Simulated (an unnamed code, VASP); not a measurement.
# Cross-check of TeO3 (C2/m) between VASP and the unnamed code, part 2 of 2

Wanted: the spread between two codes on one cell, functional and k mesh. The two relaxations start from unlike cells of this crystal (the structure described is the unnamed code's start), so only their ends are compared.

VASP 6.6.1 and the unnamed code.

So far: The structure; VASP: relaxation of cell and atoms, PBEsol.

## Step 3: unnamed code: relaxation of cell and atoms, PBEsol

Level of this step: the unnamed code beside VASP: Kohn-Sham DFT, plane waves, PBEsol (unnamed code).

The unnamed code runs on its default PAW (the set named soft_2) files.

Its own start cell and the same functional, mesh and smearing now go to the unnamed code.

Contents of input.yaml:

```yaml
crystal:
  lattice:
    - [2.5845839, -4.4741904, 0.0]
    - [2.5845839, 4.4741904, 0.0]
    - [-1.6379982, 0.0, 4.8020633]
  atoms:
    - { symbol: Te, position: [0.16645115, 0.83354885, 0.0] }
    - { symbol: Te, position: [0.83354885, 0.16645115, 0.0] }
    - { symbol: O, position: [0.05030492, 0.42909057, 0.77584283] }
    - { symbol: O, position: [0.19125752, 0.19125752, 0.2256384] }
    - { symbol: O, position: [0.94969508, 0.57090943, 0.22415717] }
    - { symbol: O, position: [0.42909057, 0.05030492, 0.77584283] }
    - { symbol: O, position: [0.57090943, 0.94969508, 0.22415717] }
    - { symbol: O, position: [0.80874248, 0.80874248, 0.7743616] }
basis:
  ecutwfc: 420
  xc_grid: 2
hamiltonian:
  xc: pbesol
kpoints:
  mp_grid: { grid: [6, 6, 6] }
scf:
  occupations: { method: fermi_dirac, width: 0.01 }
  max_iter: 150
output:
  forces: true
  stress: true
relax:
  f_tol: 0.01
  max_steps: 60
  cell: {}
checkpoint:
  write: "../pbesol.run"
  compress: false
  write_wavefunctions: false
  write_every: 100000
```

The run is started by

```console
$ dft run input.yaml --threads 1 --pin off --max-ram 2355MiB --backend cpu --events-out ev --progress --plain --runs-dir out
```

Numbers of over 12 decimals in the logs are rounded to 6 here.

The program printed:

```text
Engine: dft, aarch64-unknown-linux-gnu
Pseudopotentials: kind: paw
Pseudopotential: Te, paw, valence charge 16, recommended cutoff 420 eV (normal), Te.paw
Pseudopotential: O, paw, valence charge 6, recommended cutoff 420 eV (normal), O.paw
Functional definition: PBEsol
  exchange = pbesol_x
  correlation = pbesol_c
Crystal: 8 atoms, lattice volume = 111.061 Å³
Basis set: ecut = 420 eV, 2161 PW (Γ), exchange–correlation on 72×72×72 points (8 copies of the dense FFT grid, shifted against one another)
Bands: 42, of which v1, the nominal top of the filled ones, is band 34 counted from 1 (33 counted from 0)
Symmetry: 4 space group operations
Space group: C2/m (ITA 12), of the structure as read, at distance tolerance 4.8e-5 Å
k-points: 68 of 216
Non-local potential: Te, projectors of the file, l = 0: 2, l = 1: 2, l = 2: 2, l = 3: 2
Non-local potential: O, projectors of the file, l = 0: 2, l = 1: 2, l = 2: 1
PAW form: soft (Blöchl's): semilocal exchange-correlation on the pseudo side does not see the compensation charge
PAW frozen core: Te, regenerated for the run's functional, and the local potential with it (the file was generated under x = pbe(κ = 0.804, μ = 0.219515), c = pbe(β = 0.066725))
PAW frozen core: O, regenerated for the run's functional, and the local potential with it (the file was generated under x = pbe(κ = 0.804, μ = 0.219515), c = pbe(β = 0.066725))
PAW one-centre angular grid: Te, 590 points (default); XC on 64 Gauss nodes
PAW one-centre angular grid: O, 110 points (default); XC on 64 Gauss nodes
Initial density: superposition of atomic densities (neutral atoms: chi_scale 0, normalization atom), corrected by the library's trained network
Initial wavefunctions: pseudopotential atomic-orbital guess
Functional: x = pbesol(κ = 0.804, μ = 0.123457), c = pbesol(β = 0.046)
SCF iter   1: F=—  HF=-17159.695328 eV  |F-HF|=—  |Δ(HF+E_count)|=         —  Δρ=1.02e-2  dr2=8.19e-2  ethr=1.77e-3  ⟨swp⟩=8.1  Hψ=13657  notcnv=0
preconditioner: auto → Resta (q_TF=auto, 2.514 Å⁻¹)  ε∞=3.9  [insulator: Δε(μ)=2.278 eV  Ē_g=14.250 eV  σ=0.010 eV  W_gap=1.00  n_scr=26 (ndim 8)  ℏωp=24.4 eV  f_vac=0.186  D(μ)=0.00/eV (n_scr^D=0)  ε∞_Penn≈3.9]
SCF iter   2: F=—  HF=-17159.670887 eV  |F-HF|=—  |Δ(HF+E_count)|=   2.44e-2  Δρ=1.94e-3  dr2=2.41e-3  ethr=1.20e-4  ⟨swp⟩=2.8  Hψ=5198  notcnv=0  defer=146
SCF iter   3: F=—  HF=-17159.670900 eV  |F-HF|=—  |Δ(HF+E_count)|=   1.38e-5  Δρ=9.16e-4  dr2=5.83e-4  ethr=3.54e-6  ⟨swp⟩=2.0  Hψ=5420  notcnv=0  defer=146
SCF iter   4: F=—  HF=-17159.671107 eV  |F-HF|=—  |Δ(HF+E_count)|=   2.07e-4  Δρ=2.02e-4  dr2=4.71e-5  ethr=8.57e-7  ⟨swp⟩=3.0  Hψ=5357  notcnv=0  defer=146
SCF iter   5: F=—  HF=-17159.671144 eV  |F-HF|=—  |Δ(HF+E_count)|=   3.63e-5  Δρ=4.55e-5  dr2=2.55e-6  ethr=6.92e-8  ⟨swp⟩=2.0  Hψ=3824  notcnv=0  defer=146
SCF iter   6: F=—  HF=-17159.671147 eV  |F-HF|=—  |Δ(HF+E_count)|=   3.51e-6  Δρ=5.33e-5  dr2=2.55e-6  ethr=3.74e-9  ⟨swp⟩=2.0  Hψ=4339  notcnv=0  defer=146
SCF iter   7: F=-17159.671147 eV  HF=-17159.671147 eV  |F-HF|=4.39e-8  |Δ(HF+E_count)|=   3.48e-7  Δρ=6.21e-6  dr2=3.34e-8  ethr=1.47e-10  ⟨swp⟩=4.0  Hψ=12293  notcnv=0
SCF 1 converged in 7 iterations: F = -17159.671147 eV  dr2 = 3.34e-8
  greatest PAW one-centre occupation: 0.999 electrons in one spin orbital (limit 2), on the Te atom at site 1 (counted from 0), in its partial waves of l = 2
relax step   1: F+E_penalty+E_count = -17159.67114676 eV  Δ(F+E_penalty+E_count) = +0.000e0 eV  max|allowed force component| = 3.923e-1 eV/Å  Δτ_max = 0.0000 Å  P = +3.850 GPa  Ω = 111.061 Å³  (7 SCF iters, dr2 threshold 1.00e-7 eV, accepted)
[...]
relax step  19: F+E_penalty+E_count = -17159.72410351 eV  Δ(F+E_penalty+E_count) = +2.979e-3 eV  max|allowed force component| = 9.057e-2 eV/Å  Δτ_max = 0.0059 Å  P = -0.420 GPa  Ω = 121.906 Å³  energy of the carried Pulay correction = -1.985e-3 eV  (7 SCF iters, dr2 threshold 1.03e-8 eV, rejected (line search))
[...]
relax step  20: F+E_penalty+E_count = -17159.72614030 eV  Δ(F+E_penalty+E_count) = +9.418e-4 eV  max|allowed force component| = 7.088e-4 eV/Å  Δτ_max = 0.0020 Å  P = +0.011 GPa  Ω = 121.683 Å³  energy of the carried Pulay correction = -1.006e-3 eV  (9 SCF iters, accepted)
[...]
relax step  21: F+E_penalty+E_count = -17159.72490140 eV  Δ(F+E_penalty+E_count) = +1.239e-3 eV  max|allowed force component| = 3.374e-4 eV/Å  Δτ_max = 0.0025 Å  P = +0.001 GPa  Ω = 121.971 Å³  energy of the carried Pulay correction = -2.273e-3 eV  (8 SCF iters, accepted)
[...]
relax step  22: F+E_penalty+E_count = -17159.72718690 eV  Δ(F+E_penalty+E_count) = -2.286e-3 eV  max|allowed force component| = 2.872e-4 eV/Å  Δτ_max = 0.0000 Å  P = +0.008 GPa  Ω = 121.971 Å³  stress off target by 3.70e-2 GPa  SCF on the basis re-selected at this cell (its energy is not comparable with the rows above)  (5 SCF iters)
basis re-selected at this cell: Δ(F+E_penalty+E_count) = -2.286e-3 eV, ΔP = +0.007 GPa vs the last step (what re-selecting the basis moved, of the pressure what is left beyond the Pulay correction that the steps carried, after the strain that the cell walked since its last selection, with what the two solves' SCF thresholds leave and, on support functions, any second-order correction that the steps lacked; it is no m [...]
SCF converged after 5 iterations
Free energy (F): -17159.727187 eV
Harris-Foulkes:  -17159.727187 eV  (|F-HF|=6.04e-10)
Internal energy: -17159.727187 eV  (E = F + TS)
E sigma→0 (E₀):  -17159.727187 eV
Fermi energy:    4.907897 eV
--- Per-component energies (eV) ---
  E_band       = -804.421604
  E_kinetic    = 1415.329512
  E_local      = -6802.585025  (includes V_loc(G=0)·N_el)
  E_nonlocal   = -323.064628
  E_hartree    = 3330.345266
  E_xc         = -681.611820
  E_vxc        = -766.947248  (∫ρ·V_xc dr)
  E_paw        = -10092.138080  (= ΣΔE_a)
  E_vpaw       = -987.858770  (= ΣTr[D̂ρ^β])
  E_aug_tail   = 0.014123  (compensation charges beyond the density's cutoff)
  E_ewald      = -4006.977894
  E_core_change = 0.961358  (= ΣΔE_core)
  E_smearing   = -0.000000  (= −TS)
  E_closure    = 0.000000  (closes the sum)
  Σ components = -17159.727187   (vs F -17159.727187, Δ=0.00e0)
--- Forces (eV/Å), atoms counted from 1 ---
  atom   1  Te    -0.00000000    -0.00028722     0.00000000
  atom   2  Te     0.00000000     0.00028722    -0.00000000
  atom   3  O     -0.00000851    -0.00006800    -0.00023798
  atom   4  O     -0.00001047     0.00000000     0.00022613
  atom   5  O      0.00000851     0.00006800     0.00023798
  atom   6  O     -0.00000851     0.00006800    -0.00023798
  atom   7  O      0.00000851    -0.00006800     0.00023798
  atom   8  O      0.00001047     0.00000000    -0.00022613
  max |Σ_I F_I| component: 2.71e-20 eV/Å
--- Stress (GPa, compression-positive) ---
       -0.007510       0.000000      -0.003366
        0.000000      -0.006008      -0.000000
       -0.003366      -0.000000       0.036704
  P = ⅓ Tr σ = 0.0077 GPa (0.077 kbar)
--- Relaxed structure (16 steps of the walk, 13 accepted, 6 SCFs on fresh bases) ---
  F+E_penalty+E_count = -17159.72718690 eV   max|allowed force component| = 2.872e-4 eV/Å   (the final SCF, on the basis selected at the relaxed cell)
  cell:  # Å, volume = 121.9712 Å³
    - [2.596516, -4.497306, -0.010295]
    - [2.596516, 4.497306, -0.010295]
    - [-1.664687, 0.0, 5.229164]
  atoms:
    - { symbol: Te, position: [0.166557, 0.833443, -4.336808689942018e-19] }
    - { symbol: Te, position: [0.833443, 0.166557, -4.336808689942018e-19] }
    - { symbol: O, position: [0.051684, 0.431839, 0.789757] }
    - { symbol: O, position: [0.188205, 0.188205, 0.210336] }
    - { symbol: O, position: [0.948316, 0.568161, 0.210243] }
    - { symbol: O, position: [0.431839, 0.051684, 0.789757] }
    - { symbol: O, position: [0.568161, 0.948316, 0.210243] }
    - { symbol: O, position: [0.811795, 0.811795, 0.789664] }
```

It took 9.5 min on 1 thread of Arm Neoverse V2, shared host.

Reading the cycles: dr2 is the Hartree energy of the density residual (eV), the measure of convergence; HF is the Harris–Foulkes estimate of the energy, which meets the free energy F at convergence.

## Step 4: Side by side

Known differences besides the potentials themselves: the data sets hold 68 valence electrons in the unnamed code (on its default PAW (the set named soft_2) files) and 48 in VASP; the cutoff is 420 eV in the unnamed code and 600 eV in VASP; the unnamed code makes its cores anew for this functional, VASP keeps those of its PBE data sets; the unnamed code adds a Pulay correction to the stress that steers its cell, VASP none. Total energies have different zeros and are not compared.

Compared:

```tsv
quantity	unnamed code	VASP	difference
volume (Å³)	121.97	117.64	+3.68 %
edge a after relaxation, in the typed setting (Å)	5.193	5.194	-0.02 %
edge c after relaxation, in the typed setting (Å)	5.488	5.308	+3.38 %
```

## Step 5: Summary of results

- difference in volume (relaxation of cell and atoms, PBEsol): 3.7 %

In words: The difference in volume is 3.7 % (relaxation of cell and atoms, PBEsol), beyond the 1.2 % picked in this series as the mark of a large difference, as far as the stopping tolerances let one tell. The data sets hold unlike numbers of valence electrons (68 in the unnamed code and 48 in VASP), so part of the differences may come from the potentials. What causes the difference of the relaxation of cell and atoms, PBEsol pair stays open here. How closely two codes agree says nothing of how well the functional describes the real material.

[Lines on the potential files, build, host, timing and source positions are cut from VASP's logs without a mark.]

[Logs are printed without paths, hosts, clocks, repeated set-up lines and the standing remarks that a program may print on its own settings, such as how far it seeks lower states.]

[Hosts, paths, dates, database ids (printed as entryN), source tags and the programs' standing remarks are cut or masked in the printed files.]

[VASP runs that did not converge can be left out without a line of their own.]
